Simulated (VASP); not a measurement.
# YSe (Fm-3m) in VASP: a series of runs, part 2 of 2

VASP 6.6.1. Earlier steps stand in the parts before.

### 4 Single point, PBEsol (24.40 Å³/atom)

This run uses another cell than the first one, of 24.40 Å³/atom.

Input file INCAR:

```
SYSTEM = YSe
  PREC = Accurate
  ENCUT = 520
  EDIFF = 1E-7
  ISMEAR = 0
  SIGMA = 0.1
  LREAL = .False.
  LASPH = .True.
  NELM = 100
  ALGO = Normal
  ISIF = 2
  LWAVE = .False.
  LCHARG = .False.
  GGA = PS
  NBANDS = 16
```

Input file KPOINTS:

```
Automatic mesh
0
Gamma
  12 12 12
  0 0 0
```

Input file POSCAR:

```
YSe
1.0
    0.0000000000      2.9005055027      2.9005055027
    2.9005055027      0.0000000000      2.9005055027
    2.9005055027      2.9005055027      0.0000000000
Y Se
1 1
Direct
    0.5000000000      0.5000000000      0.5000000000
    0.0000000000      0.0000000000      0.0000000000
```

Potentials or basis: VASP PAW PBE potentials, release 64 (Y_sv, Se).

Command:

```console
cat potpaw_PBE.64/Y_sv/POTCAR potpaw_PBE.64/Se/POTCAR > POTCAR
mpirun -np 1 vasp_std > vasp.out
```

OUTCAR:

```text
SYSTEM = YSe
   PREC = Accurate
   ENCUT = 520
   EDIFF = 1E-7
   ISMEAR = 0
   LREAL = .False.
   LASPH = .True.
   NELM = 100
   ISIF = 2
   GGA = PS

 ion  position               nearest neighbor table
   1  0.500  0.500  0.500-   2 2.90   2 2.90   2 2.90   2 2.90   2 2.90   2 2.90
   2  0.000  0.000  0.000-   1 2.90   1 2.90   1 2.90   1 2.90   1 2.90   1 2.90

  LATTYP: Found a face centered cubic cell.
 ALAT       =     5.8010110054

  Lattice vectors:

 A1 = (   0.0000000000,   2.9005055027,   2.9005055027)
 A2 = (   2.9005055027,   0.0000000000,   2.9005055027)
 A3 = (   2.9005055027,   2.9005055027,   0.0000000000)

Analysis of symmetry for initial positions (statically):
=====================================================================
 Subroutine PRICEL returns:
 Original cell was already a primitive cell.

 Routine SETGRP: Setting up the symmetry group for a
 face centered cubic supercell.

 Subroutine GETGRP returns: Found 48 space group operations
 (whereof 48 operations were pure point group operations)
 out of a pool of 48 trial point group operations.

The static configuration has the point symmetry O_h .

Analysis of symmetry for dynamics (positions and initial velocities):
=====================================================================
 Subroutine PRICEL returns:
 Original cell was already a primitive cell.

 Routine SETGRP: Setting up the symmetry group for a
 face centered cubic supercell.

 Subroutine GETGRP returns: Found 48 space group operations
 (whereof 48 operations were pure point group operations)
 out of a pool of 48 trial point group operations.

The dynamic configuration has the point symmetry O_h .

 Subroutine INISYM returns: Found 48 space group operations
 (whereof 48 operations are pure point group operations),
 and found     1 'primitive' translations

----------------------------------------------------------------------------------------

                                     Primitive cell

  volume of cell :      48.8035

[... 109 lines left out ...]
  volume/ion in A,a.u.               =      24.40       164.67
  Fermi-wavevector in a.u.,A,eV,Ry     =   1.151881  2.176739 18.052602  1.326829
  Thomas-Fermi vector in A             =   2.288535
   LORBIT       =      0    0 simple, 1 ext, 2 COOP (PROOUT), +10 PAW based schemes
   GGA     = PS    functional components
   LHFCALC =     F    Hartree Fock is set to
   AEXX    =    0.0000 exact exchange contribution
   IVDW    =     0    specifies the selected vdW correction
   LEPSILON=     F    determine dielectric tensor
   LRPA    =     F    only Hartree local field effects (RPA)
 non-spin polarized calculation
 Gauss-broadening in eV      SIGMA  =   0.10
  energy-cutoff  :      520.00
  volume of cell :       48.80
 maximum number of plane-waves:      1363
   NGX = 15   NGY = 15   NGZ = 15

 number of electron      17.0000002 magnetization

 Free energy of the ion-electron system (eV)
  ---------------------------------------------------
  ext. energy  EPLUGINS =         0.00000000
  ---------------------------------------------------
  free energy    TOTEN  =       -14.35367484 eV

  energy without entropy =      -14.35050309  energy(sigma->0) =      -14.35208897

 E-fermi :   5.6504     XC(G=0): -10.2029

 val. band max:        5.6234272768   @ k =  -0.0833   0.0833   0.0000
 cond. band min:       5.7396196280   @ k =   0.3333   0.0833   0.0000
 fundamental gap:      0.1161923511
 Fermi energy:         5.6504135639

 k-point     1 :       0.0000    0.0000    0.0000
  band No.  band energies     occupation
      1     -38.0176      2.00000
      2     -17.9972      2.00000
      3     -17.9972      2.00000
      4     -17.9972      2.00000
      5      -9.3960      2.00000
      6       2.6387      2.00000
[... 433 lines left out ...]
      3     -18.0520      2.00000
      4     -18.0213      2.00000
      5      -8.4932      2.00000
      6      -0.7344      2.00000
[... 8 lines left out ...]
     15      12.1079      0.00000
     16      12.5749      0.00000

 [... further k-points ...]

------------------------ aborting loop because EDIFF is reached ----------------------------------------

  FORCE on cell =-STRESS in cart. coord.  units (eV):
  Direction    XX          YY          ZZ          XY          YZ          ZX
  --------------------------------------------------------------------------------------
  -------------------------------------------------------------------------------------
  Total       -1.3457335     -1.3457335     -1.3457335     -0.0000000     -0.0000000      0.0000000
  in kB      -44.1792744    -44.1792744    -44.1792744     -0.0000000     -0.0000000      0.0000000
  external PRESSURE =     -44.1792744 kB  Pullay stress =       0.0000000 kB

 VOLUME and BASIS-vectors are now :
 -----------------------------------------------------------------------------
  energy-cutoff  :      520.00
  volume of cell :       48.80
      direct lattice vectors                 reciprocal lattice vectors
     0.000000000  2.900505503  2.900505503    -0.172383745  0.172383745  0.172383745
     2.900505503  0.000000000  2.900505503     0.172383745 -0.172383745  0.172383745
     2.900505503  2.900505503  0.000000000     0.172383745  0.172383745 -0.172383745

 POSITION                                       TOTAL-FORCE (eV/Angst)
 -----------------------------------------------------------------------------------
      2.90051      2.90051      2.90051         0.000000      0.000000      0.000000
      0.00000      0.00000      0.00000         0.000000      0.000000      0.000000
 -----------------------------------------------------------------------------------
    total drift:                                0.000000     -0.000000      0.000000

  FREE ENERGIE OF THE ION-ELECTRON SYSTEM (eV)
  ---------------------------------------------------
  free  energy   TOTEN  =       -14.3536748421 eV

  energy  without entropy=      -14.3505030899  energy(sigma->0) =      -14.35208897
```

It took 75 s on 1 thread of Intel Xeon 8481C, shared host; peak memory 0.23 GiB.

Results:

```yaml
Free_energy: -14.3537 eV
Pressure: -4.4 GPa
Band_gap_on_the_k_mesh: zero (an odd number of electrons rules out a gap without spin polarisation)
```

Levels at points of the mesh, in eV from the Fermi level:
```
           k point  band 7  band 8  band 9  band 10  band 11  band 12
(0.00, 0.00, 0.00)   -3.01   -3.01   -0.20    -0.20    -0.20     0.43
(0.50, 0.00, 0.00)   -4.78   -4.78    1.60     2.18     2.18     2.23
(0.50, 0.50, 0.00)   -3.87   -3.87   -2.07     1.59     2.21     3.03
```

Caveat: the cell stands under tension; the PAW data sets were made with another functional, which shifts forces and pressure a little; an odd number of electrons without spin polarisation forces a metal; a magnetic or distorted state may lie lower.

### 5 The runs side by side

| cell | gap on the mesh (eV) | pressure (GPa) |
| --- | --- | --- |
| a = 3.982 Å, angles 60.0°, 2 atoms | none | 2.9 |
| a = 4.023 Å, angles 60.0°, 2 atoms | none | 0.1 |
| a = 4.102 Å, angles 60.0°, 2 atoms | none | -4.4 |

Alike in all rows: task single point; level PBEsol; potentials or basis VASP PAW PBE potentials, release 64 (Y_sv, Se); no spin polarisation; k mesh 12 × 12 × 12; cutoff (eV) 520; smearing gaussian 0.1 eV.

Caveats: the PAW data sets were made with another functional, which shifts forces and pressure a little; an odd number of electrons without spin polarisation forces a metal; a magnetic or distorted state may lie lower; the cell stands under tension (at least some runs).

Total energies depend on the potentials used, so only differences within one code and one set of settings carry meaning.

The gap in the log of VASP goes by the Fermi energy; the results here count the filled bands.